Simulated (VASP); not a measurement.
Here is a VASP 6.6.1 calculation.

Contents of INCAR:

```
SYSTEM = Si
PREC = Accurate
ENCUT = 520
EDIFF = 1E-6
ISMEAR = 0
SIGMA = 0.03
LREAL = .False.
LASPH = .True.
NELM = 80
ALGO = Normal
ISIF = 2
LWAVE = .False.
LCHARG = .False.
GGA = CA
NBANDS = 16
```

Contents of KPOINTS:

```
regular mesh
0
Gamma
  12 12 6
  0 0 0
```

Contents of POSCAR:

```
Si
1.0
    3.8540638023      0.0000000000      0.0000000000
   -1.9270319011      3.3377171606      0.0000000000
    0.0000000000      0.0000000000      6.1202719278
Si
4
Direct
    0.3333333333      0.6666666667      0.0630332926
    0.6666666667      0.3333333333      0.5630332926
    0.3333333333      0.6666666667      0.4369667074
    0.6666666667      0.3333333333      0.9369667074
```

Potentials or basis: VASP PAW LDA potentials, release 64 (Si).

Run with:

```sh
$ cat potpaw_LDA.64/Si/POTCAR > POTCAR
$ mpirun -np 1 vasp_std > vasp.out
```

Question: Predict the band gap on the k mesh.

Answer: 0.08 eV, indirect (least direct gap 0.53 eV).

Question: What does it give for the largest force?

Answer: 0.511 eV/Å.

Question: Estimate the pressure.

Answer: 0.3 GPa.

Stress tensor (GPa, compression positive):
```
-2.99  0.00  0.00
 0.00 -2.99  0.00
 0.00  0.00  6.99
```

 A k mesh can miss the band edges.

Time and hardware: the LDA single point behind this (4 atoms in its input) needed 61 s of wall time on one MPI rank of Intel Xeon 6975P-C. The host was shared with other jobs, which can slow a run.
